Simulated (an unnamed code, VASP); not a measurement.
**CuO (Tenorite) in two plane-wave programs**

One calculation is typed for both programs; each brings its own data sets and cutoff. How far apart do they land?

Main program and level: unnamed code; plane waves, with VASP 6.6.1 beside it; band structure at LDA, band structure at PBEsol and band structure at r2SCAN.

## (1) Set-up

Symmetry: C2/c, No. 15, monoclinic system. The conventional cell has a = 4.684 Å, b = 3.423 Å, c = 5.129 Å, α = 90.00°, β = 99.54°, γ = 90.00°. Nearest to Cu lie 4 O at 1.95 to 1.96 Å. Nearest to O lie 4 Cu at 1.95 to 1.96 Å. Farther neighbours and most contacts between anions are not listed.

## (2) the unnamed code: band structure, LDA

The unnamed code runs on its default PAW (the set named soft_2) files.

With cell and atoms fixed, the geometry can't cause a difference; cores, projectors, grids and the points listed under the comparison can.

input.yaml

```yaml
crystal:
  lattice:
    - [2.34185, -1.7113, 0.0]
    - [2.34185, 1.7113, 0.0]
    - [-0.8500274268, 0.0, 5.0578693947]
  atoms:
    - { symbol: Cu, position: [0.0, 0.5, 0.0] }
    - { symbol: Cu, position: [0.5, 0.0, 0.5] }
    - { symbol: O, position: [0.5816, 0.4184, 0.25] }
    - { symbol: O, position: [0.4184, 0.5816, 0.75] }
hamiltonian:
  xc: lda
  pseudopotentials: { kind: paw }
kpoints:
  mp_grid: { grid: [5, 5, 3] }
  band_path:
    path:
      - [0.0, 0.0, 0.0]
      - [-0.16667, -0.16667, 0.0]
      - [-0.33333, -0.33333, 0.0]
      - [-0.5, -0.5, 0.0]
      - [-0.50826, -0.50826, 0.10917]
      - [-0.51818, -0.51818, 0.24017]
      - [-0.52478, -0.52478, 0.32751]
      - [-0.51487, -0.51487, 0.39651]
      - [-0.50661, -0.50661, 0.454]
      - [-0.5089, -0.4911, 0.5]
      - [-0.5534, -0.4466, 0.5]
      - [-0.60681, -0.39319, 0.5]
      - [-0.34206, 0.34206, 0.5]
      - [-0.19546, 0.19546, 0.5]
      - [-0.0733, 0.0733, 0.5]
      - [-0.06336, -0.06336, 0.523]
      - [-0.22177, -0.22177, 0.5805]
      - [-0.41185, -0.41185, 0.64949]
      - [-0.51503, -0.48497, 0.0]
      - [-0.56012, -0.43988, 0.0]
      - [-0.5977, -0.4023, 0.0]
      - [-0.30981, 0.30981, 0.0]
      - [-0.18073, 0.18073, 0.0]
      - [-0.02582, 0.02582, 0.0]
      - [-0.1, 0.0, 0.0]
      - [-0.3, 0.0, 0.0]
      - [-0.46667, 0.0, 0.0]
      - [-0.36667, 0.0, 0.36667]
      - [-0.2, 0.0, 0.2]
      - [0.0, 0.0, 0.0]
    npoints: 1
scf:
  occupations: { method: gaussian, width: 0.02 }
  n_extra_bands: 8
output:
  forces: true
  stress: true
  eigenvalues: true
  write_density: true
  write_potential: true
  elf: true
  volumetric_format: npy
```

On the command line:

```console
$ dft run input.yaml --threads 2 --pin off --max-ram 4608MiB --backend cpu --events-out ev --progress --plain --runs-dir out
```

Numbers of over 12 decimals in the logs are rounded to 6 here.

The program printed:

```text
scf.n_extra_bands = 8 over 25 filled bands (N_el = 50.0): the run solves 33 bands
Engine: dft, x86_64-unknown-linux-gnu
Pseudopotentials: kind: paw
Pseudopotential: Cu, paw, valence charge 19, recommended cutoff 420 eV (normal), Cu.paw
Pseudopotential: O, paw, valence charge 6, recommended cutoff 420 eV (normal), O.paw
Functional definition: SPW92
  exchange = slater_x
  correlation = pw_c
Crystal: 4 atoms, lattice volume = 40.540 Å³
Basis set: ecut = 420 eV, 787 PW (Γ)
Bands: 33, of which v1, the nominal top of the filled ones, is band 25 counted from 1 (24 counted from 0)
Symmetry: 4 space group operations
Space group: C2/c (ITA 15), of the structure as read, at distance tolerance 3.4e-5 Å
k-points: 24 of 75
Non-local potential: Cu, projectors of the file, l = 0: 3, l = 1: 2, l = 2: 3, l = 3: 1
Non-local potential: O, projectors of the file, l = 0: 2, l = 1: 2, l = 2: 1
PAW form: soft (Blöchl's): semilocal exchange-correlation on the pseudo side does not see the compensation charge
PAW frozen core: Cu, regenerated for the run's functional, and the local potential with it (the file was generated under x = pbe(κ = 0.804, μ = 0.219515), c = pbe(β = 0.066725))
PAW frozen core: O, regenerated for the run's functional, and the local potential with it (the file was generated under x = pbe(κ = 0.804, μ = 0.219515), c = pbe(β = 0.066725))
PAW one-centre angular grid: Cu, 590 points (default); XC on 64 Gauss nodes
PAW one-centre angular grid: O, 110 points (default); XC on 64 Gauss nodes
Initial density: superposition of atomic densities (neutral atoms: chi_scale 0, normalization atom), corrected by the library's trained network
Initial wavefunctions: pseudopotential atomic-orbital guess
Functional: x = slater, c = lda
SCF iter   1: F=—  HF=-14219.170964 eV  |F-HF|=—  |Δ(HF+E_count)|=         —  Δρ=2.33e-2  dr2=1.43e-1  ethr=1.77e-3  ⟨swp⟩=5.3  Hψ=2902  notcnv=0
preconditioner: auto → Resta (q_TF=auto, 2.825 Å⁻¹)  ε∞=7.0  [insulator: Δε(μ)=0.055 eV  Ē_g=13.900 eV  σ=0.020 eV  W_gap=0.51  n_scr=20 (ndim 8)  ℏωp=34.0 eV  f_vac=0.000  D(μ)=5.74/eV (n_scr^D=92)  ε∞_Penn≈7.0]
SCF iter   2: F=—  HF=-14219.131668 eV  |F-HF|=—  |Δ(HF+E_count)|=   3.93e-2  Δρ=8.90e-3  dr2=3.14e-2  ethr=2.86e-4  ⟨swp⟩=2.1  Hψ=1340  notcnv=0  defer=67
preconditioner: auto → Kerker (q_TF=auto, 2.825 Å⁻¹)  [metal: Δε(μ)=0.018 eV  Ē_g=13.941 eV  σ=0.020 eV  W_gap=0.44  n_scr=20 (ndim 8)  ℏωp=34.0 eV  f_vac=0.000  D(μ)=5.13/eV (n_scr^D=76)]
SCF iter   3: F=—  HF=-14219.125052 eV  |F-HF|=—  |Δ(HF+E_count)|=   6.62e-3  Δρ=3.68e-3  dr2=4.91e-3  ethr=6.27e-5  ⟨swp⟩=2.3  Hψ=1074  notcnv=0  defer=67
SCF iter   4: F=—  HF=-14219.123700 eV  |F-HF|=—  |Δ(HF+E_count)|=   1.35e-3  Δρ=1.00e-3  dr2=2.85e-4  ethr=9.83e-6  ⟨swp⟩=2.0  Hψ=1187  notcnv=0  defer=67
SCF iter   5: F=—  HF=-14219.123621 eV  |F-HF|=—  |Δ(HF+E_count)|=   7.93e-5  Δρ=2.17e-4  dr2=2.21e-5  ethr=5.71e-7  ⟨swp⟩=1.6  Hψ=979  notcnv=0  defer=67
SCF iter   6: F=—  HF=-14219.123614 eV  |F-HF|=—  |Δ(HF+E_count)|=   6.76e-6  Δρ=5.71e-5  dr2=8.96e-7  ethr=4.42e-8  ⟨swp⟩=2.5  Hψ=1072  notcnv=0  defer=67
SCF iter   7: F=—  HF=-14219.123614 eV  |F-HF|=—  |Δ(HF+E_count)|=   1.12e-7  Δρ=2.73e-5  dr2=3.01e-7  ethr=2.00e-10  ⟨swp⟩=11.9  Hψ=5798  notcnv=0
SCF iter   8: F=-14219.123614 eV  HF=-14219.123614 eV  |F-HF|=2.98e-8  |Δ(HF+E_count)|=   6.41e-8  Δρ=7.28e-6  dr2=1.93e-8  ethr=2.00e-10  ⟨swp⟩=5.3  Hψ=4575  notcnv=0
SCF 1 converged in 8 iterations: F = -14219.123614 eV  dr2 = 1.93e-8
  greatest PAW one-centre occupation: 1.000 electrons in one spin orbital (limit 2), on the Cu atom at site 1 (counted from 0), in its partial waves of l = 0
NSCF: frozen V_eff on 30 k-points
SCF converged after 8 iterations
Free energy (F): -14219.123614 eV
Harris-Foulkes:  -14219.123614 eV  (|F-HF|=2.98e-8)
Internal energy: -14219.122512 eV  (E = F + TS)
E sigma→0 (E₀):  -14219.123063 eV
Entropy (-TS):   -0.001102 eV (-0.276 meV/atom)
Fermi energy:    11.748638 eV
--- Per-component energies (eV) ---
  E_band       = -868.163125
  E_kinetic    = 940.794126
  E_local      = -9664.280401  (includes V_loc(G=0)·N_el)
  E_nonlocal   = 889.977198
  E_hartree    = 4175.026606
  E_xc         = -320.107192
  E_vxc        = -413.517510  (∫ρ·V_xc dr)
  E_paw        = -3477.303590  (= ΣΔE_a)
  E_vpaw       = -971.207423  (= ΣTr[D̂ρ^β])
  E_aug_tail   = 0.005511  (compensation charges beyond the density's cutoff)
  E_ewald      = -6764.327933
  E_core_change = 1.093163  (= ΣΔE_core)
  E_smearing   = -0.001102  (= −TS)
  E_closure    = 0.000000  (closes the sum)
  Σ components = -14219.123614   (vs F -14219.123614, Δ=0.00e0)
--- Forces (eV/Å), atoms counted from 1 ---
  atom   1  Cu    -0.00000000     0.00000000     0.00000000
  atom   2  Cu     0.00000000     0.00000000     0.00000000
  atom   3  O      0.00000000     0.46235340     0.00000000
  atom   4  O      0.00000000    -0.46235340    -0.00000000
  max |Σ_I F_I| component: 1.26e-29 eV/Å
--- Stress (GPa, compression-positive) ---
      -10.883184      -0.000000      -0.049886
       -0.000000      -5.953384      -0.000000
       -0.049897      -0.000000     -11.966165
  P = ⅓ Tr σ = -9.6009 GPa (-96.009 kbar)
--- Band table (eV; the first three rows and the last of 24) ---
  k-point 0: bands = [... 21 lower, 9.5728, 9.6313, 10.1400, 12.0004, 12.7240, 13.4792, 17.7047, 19.8073, ... 4 higher]
  k-point 1: bands = [... 21 lower, 9.7735, 10.0505, 10.1824, 11.9115, 12.3243, 14.7173, 16.5459, 21.7031, ... 4 higher]
  k-point 2: bands = [... 21 lower, 9.8580, 9.8859, 10.1343, 11.7182, 12.4508, 14.7956, 18.8801, 19.2087, ... 4 higher]
  k-point 23: bands = [... 21 lower, 9.9761, 10.3810, 10.4551, 10.9649, 12.0391, 16.7838, 17.9418, 20.0556, ... 4 higher]
```

Run time: 1.1 s. Hardware: 2 threads of AMD EPYC 9R14 (Zen 4), shared host; peak memory 0.38 GiB; 2 s of CPU time.

## (3) VASP: band structure, LDA

The same cell, functional (in two slightly different forms), mesh and smearing now go to VASP, with its own data sets and cutoff.

Lines of VASP's logs that name or quote its potential files are left out.

INCAR

```
SYSTEM = CuO
PREC = Accurate
ENCUT = 520
EDIFF = 1E-06
NELM = 100
ISMEAR = 0
SIGMA = 0.02
LREAL = .FALSE.
ALGO = Normal
GGA = CA
NBANDS = 31
LORBIT = 11
LWAVE = .FALSE.
LCHARG = .FALSE.
KPAR = 8
```

POSCAR

```
CuO
1.0
    2.3418500000     -1.7113000000      0.0000000000
    2.3418500000      1.7113000000      0.0000000000
   -0.8500274268      0.0000000000      5.0578693947
Cu O
2 2
Direct
    0.0000000000      0.5000000000      0.0000000000
    0.5000000000      0.0000000000      0.5000000000
    0.5816000000      0.4184000000      0.2500000000
    0.4184000000      0.5816000000      0.7500000000
```

KPOINTS

```
Automatic mesh
0
Gamma
5 5 3
0 0 0
```

KPOINTS_OPT

```
Line mode
16
Line-mode
Reciprocal
  0.00000000   0.00000000   0.00000000 GAMMA
 -0.50000000  -0.50000000   0.00000000 Y

 -0.50000000  -0.50000000   0.00000000 Y
 -0.52478477  -0.52478477   0.32750988 F

 -0.52478477  -0.52478477   0.32750988 F
 -0.50000000  -0.50000000   0.50000000 L

 -0.50000000  -0.50000000   0.50000000 L
 -0.63350759  -0.36649241   0.50000000 I

 -0.36649241   0.36649241   0.50000000 I1
  0.00000000   0.00000000   0.50000000 Z

  0.00000000   0.00000000   0.50000000 Z
 -0.47521523  -0.47521523   0.67249012 F1

 -0.50000000  -0.50000000   0.00000000 Y
 -0.61273163  -0.38726837   0.00000000 X1

 -0.38726837   0.38726837   0.00000000 X
  0.00000000   0.00000000   0.00000000 GAMMA

  0.00000000   0.00000000   0.00000000 GAMMA
 -0.50000000   0.00000000   0.00000000 N

 -0.50000000   0.00000000   0.50000000 M
  0.00000000   0.00000000   0.00000000 GAMMA
```

The projector-augmented-wave data sets are Cu and O (PBE family, release 64).

On the command line:

```console
$ mpirun -np 8 vasp_std
```

The program printed:

```text
[banner, memory and clock lines left out]
running    8 mpi-ranks, on    1 nodes
 distrk:  each k-point on    1 cores,    8 groups
 distr:  one band on    1 cores,    1 groups

 POSCAR found type information on POSCAR CuO
 POSCAR found :  2 types and       4 ions
|                                                                             |
|           W    W    AA    RRRRR   N    N  II  N    N   GGGG   !!!           |
|           W    W   A  A   R    R  NN   N  II  NN   N  G    G  !!!           |
|           W    W  A    A  R    R  N N  N  II  N N  N  G       !!!           |
|           W WW W  AAAAAA  RRRRR   N  N N  II  N  N N  G  GGG   !            |
|           WW  WW  A    A  R   R   N   NN  II  N   NN  G    G                |
|           W    W  A    A  R    R  N    N  II  N    N   GGGG   !!!           |
|                                                                             |
|     For optimal performance we recommend to set                             |
|       NCORE = 2 up to number-of-cores-per-socket                            |
|     NCORE specifies how many cores store one orbital (NPAR=cpu/NCORE).      |
|     This setting can greatly improve the performance of VASP for DFT.       |
|     The default, NCORE=1 might be grossly inefficient on modern             |
|     multi-core architectures or massively parallel machines. Do your        |
|     Unfortunately you need to use the default for GW and RPA                |
|     calculations (for HF NCORE is supported but not extensively tested      |
|     yet).                                                                   |
|                                                                             |

|                                                                             |
|               ----> ADVICE to this user running VASP <----                  |
|                                                                             |
|     You enforced a specific xc type in the INCAR file but a different       |
|     [... a line on the potential file left out ...]
|     I HOPE YOU KNOW WHAT YOU ARE DOING!                                     |
|                                                                             |

 LDA part: xc-table for (Slater(with rela. corr.)+CA(PZ))
 , standard interpolation
 POSCAR, INCAR and KPOINTS ok, starting setup
 FFT: planning ... GRIDC
 FFT: planning ... GRID_SOFT
 FFT: planning ... GRID
 WAVECAR not read
 entering main loop
       N       E                     dE             d eps       ncg     rms          rms(c)
DAV:   1     0.281793480471E+03    0.28179E+03   -0.15864E+04  1716   0.176E+03
DAV:   2     0.554595173717E+01   -0.27625E+03   -0.24782E+03  1502   0.358E+02
DAV:   3    -0.284250139119E+02   -0.33971E+02   -0.31411E+02  1761   0.124E+02
DAV:   4    -0.293491620270E+02   -0.92415E+00   -0.92056E+00  1738   0.234E+01
DAV:   5    -0.293646214731E+02   -0.15459E-01   -0.15459E-01  1799   0.285E+00    0.177E+01
DAV:   6    -0.273116404337E+02    0.20530E+01   -0.24118E+01  2018   0.129E+02    0.141E+01
DAV:   7    -0.232623221702E+02    0.40493E+01   -0.76418E+00  1855   0.953E+01    0.237E+00
DAV:   8    -0.232734004638E+02   -0.11078E-01   -0.91582E-01  1796   0.609E+00    0.136E+00
DAV:   9    -0.232368202971E+02    0.36580E-01   -0.29759E-02  2257   0.323E+00    0.297E-01
DAV:  10    -0.232362333759E+02    0.58692E-03   -0.50628E-03  1774   0.595E-01    0.223E-01
DAV:  11    -0.232357055062E+02    0.52787E-03   -0.21105E-03  1971   0.362E-01    0.391E-02
DAV:  12    -0.232356891759E+02    0.16330E-04   -0.17552E-04  1848   0.123E-01    0.214E-02
DAV:  13    -0.232356856349E+02    0.35411E-05   -0.12815E-05  2165   0.539E-02    0.488E-03
DAV:  14    -0.232356853496E+02    0.28528E-06   -0.93204E-07  1060   0.114E-02
   1 F= -.23235685E+02 E0= -.23235144E+02  d E =-.108271E-02
 Start KPOINTS_OPT (optional k-point list driver)
k-point batch [1-24\160]
       N       E                     dE             ncg
DAV:   1     0.732460989295E+04   -0.17577E+05     1715
DAV:   2     0.961903663696E+03   -0.63627E+04     1530
DAV:   3     0.129228087745E+03   -0.83268E+03     1761
DAV:   4     0.106192837775E+03   -0.23035E+02     1694
DAV:   5     0.105847498755E+03   -0.34534E+00     1801
DAV:   6     0.105837127219E+03   -0.10372E-01     1746
DAV:   7     0.105836742567E+03   -0.38465E-03     1828
DAV:   8     0.105836724069E+03   -0.18498E-04     1569
DAV:   9     0.105836723359E+03   -0.71005E-06     1248
[...]
k-point batch [145-160\160]
       N       E                     dE             ncg
DAV:   1     0.134374667994E+05   -0.52424E+04     1194
DAV:   2     0.923363483129E+04   -0.42038E+04     1013
DAV:   3     0.869517050075E+04   -0.53846E+03     1146
DAV:   4     0.868050392099E+04   -0.14667E+02     1139
DAV:   5     0.868027189896E+04   -0.23202E+00     1157
DAV:   6     0.868026534565E+04   -0.65533E-02     1187
DAV:   7     0.868026507485E+04   -0.27080E-03     1208
DAV:   8     0.868026506246E+04   -0.12389E-04     1080
DAV:   9     0.868026506204E+04   -0.42063E-06      788
```

From OUTCAR (step 3):

```text
ion  position               nearest neighbor table
   1  0.000  0.500  0.000-   3 1.95   4 1.95   4 1.96   3 1.96
   2  0.500  0.000  0.500-   4 1.95   3 1.95   4 1.96   3 1.96
   3  0.582  0.418  0.250-   2 1.95   1 1.95   2 1.96   1 1.96
   4  0.418  0.582  0.750-   1 1.95   2 1.95   2 1.96   1 1.96

  LATTYP: Found a base centered monoclinic cell.
 ALAT       =     4.6837000000
 B/A-ratio  =     0.7307470589
 C/A-ratio  =     1.0950317057
 COS(beta)  =    -0.1657361228

 Subroutine GETGRP returns: Found  4 space group operations
 (whereof  2 operations were pure point group operations)

The static configuration has the point symmetry S_2 .
 The point group associated with its full space group is C_2h.

 Found     24 irreducible k-points:

   k-points           NKPTS =     24   k-points in BZ     NKDIM =     24   number of bands    NBANDS=     31

   dimension x,y,z NGX =    24 NGY =   24 NGZ =   40
   dimension x,y,z NGXF=    48 NGYF=   48 NGZF=   80

   ENCUT  =  520.0 eV  38.22 Ry    6.18 a.u.   5.39  5.39  9.54*2*pi/ulx,y,z

   NELECT =      34.0000    total number of electrons

 k-points in reciprocal lattice and weights: Automatic mesh
   0.00000000  0.00000000  0.00000000       0.013
   0.20000000 -0.00000000  0.00000000       0.053
   0.40000000 -0.00000000  0.00000000       0.053
   0.20000000  0.20000000  0.00000000       0.027
   0.40000000  0.20000000  0.00000000       0.053
  -0.40000000  0.20000000 -0.00000000       0.053
  -0.20000000  0.20000000  0.00000000       0.027
   0.40000000  0.40000000  0.00000000       0.027
  -0.40000000  0.40000000  0.00000000       0.027
[...]
-0.20000000 -0.40000000  0.33333333       0.053
  -0.20000000 -0.20000000  0.33333333       0.027

 average (electrostatic) potential at core
       1 -65.3352       2 -65.3352       3 -70.3311       4 -70.3311

 E-fermi :   5.2301

 k-point     1 :       0.0000    0.0000    0.0000
  band No.  band energies     occupation
    ...
     12       2.6488      2.00000
     13       2.8722      2.00000
     14       3.0472      2.00000
     15       3.1051      2.00000
     16       3.6189      2.00000
     17       5.4913      0.00000
     18       6.2051      0.00000
     19       7.0102      0.00000
     20      11.2382      0.00000
     21      13.3437      0.00000
    ...

 k-point     2 :       0.2000   -0.0000    0.0000
  band No.  band energies     occupation
    ...
     13       3.0467      2.00000
     14       3.3444      2.00000
     15       3.3711      2.00000
     16       3.6149      2.00000
     17       5.2020      1.95261
     18       5.9319      0.00000
     19       8.3345      0.00000
     20      12.4125      0.00000
     21      12.7414      0.00000
     22      16.0147      0.00000
    ...

 k-point     3 :       0.4000   -0.0000    0.0000
  band No.  band energies     occupation
    ...
     13       3.2042      2.00000
     14       3.6397      2.00000
     15       3.6677      2.00000
     16       3.8049      2.00000
     17       5.2324      0.86897
     18       5.5989      0.00000
     19      10.1800      0.00000
     20      10.9005      0.00000
     21      13.0596      0.00000
     22      15.2862      0.00000
    ...

  Total       -2.4340875     -1.3539854     -2.6821302      0.0000000      0.0000000     -0.0375771
  in kB      -96.1975320    -53.5108344   -106.0004243      0.0000000      0.0000000     -1.4850856
  external PRESSURE =     -85.2362636 kB  Pullay stress =       0.0000000 kB

  energy-cutoff  :      520.00
  volume of cell :       40.54
      direct lattice vectors                 reciprocal lattice vectors
     2.341850000 -1.711300000  0.000000000     0.213506416 -0.292175539  0.035881968
     2.341850000  1.711300000  0.000000000     0.213506416  0.292175539  0.035881968
    -0.850027427  0.000000000  5.057869395     0.000000000  0.000000000  0.197711709

 POSITION                                       TOTAL-FORCE (eV/Angst)
 -----------------------------------------------------------------------------------
      1.17092      0.85565      0.00000         0.000000      0.000000      0.000000
      0.74591     -0.85565      2.52893         0.000000      0.000000      0.000000
      2.12934     -0.27928      1.26447        -0.000000      0.410170      0.000000
      1.70433      0.27928      3.79340        -0.000000     -0.410170     -0.000000
 -----------------------------------------------------------------------------------
    total drift:                                0.000000      0.000000     -0.000000

  FREE ENERGIE OF THE ION-ELECTRON SYSTEM (eV)
  ---------------------------------------------------
  free  energy   TOTEN  =       -23.2356853496 eV

  energy  without entropy=      -23.2346026351  energy(sigma->0) =      -23.23514399

 total charge
# of ion       s       p       d       tot
------------------------------------------
    1        0.391   0.398   9.148   9.937
    2        0.391   0.398   9.148   9.937
    3        1.563   3.354   0.000   4.917
    4        1.563   3.354   0.000   4.917
--------------------------------------------------
tot          3.907   7.505  18.296  29.709

[... 3 further parts left out ...]
```

This run has no spin polarisation, so a moment on Cu, if there is one, isn't seen. At this level the cell is under a tension of 8.5 GPa, so at these settings it is away from equilibrium. Oxides and halides of Cu are often magnetic insulators, and a metal at this level, without U or exact exchange, may be an artefact.

[end of part 1 of 2]

[Lines on the potential files, build, host, timing and source positions are cut from VASP's logs without a mark.]

[Logs are printed without paths, hosts, clocks, repeated set-up lines and the standing remarks that a program may print on its own settings, such as how far it seeks lower states.]

[Hosts, paths, dates, database ids (printed as entryN), source tags and the programs' standing remarks are cut or masked in the printed files.]
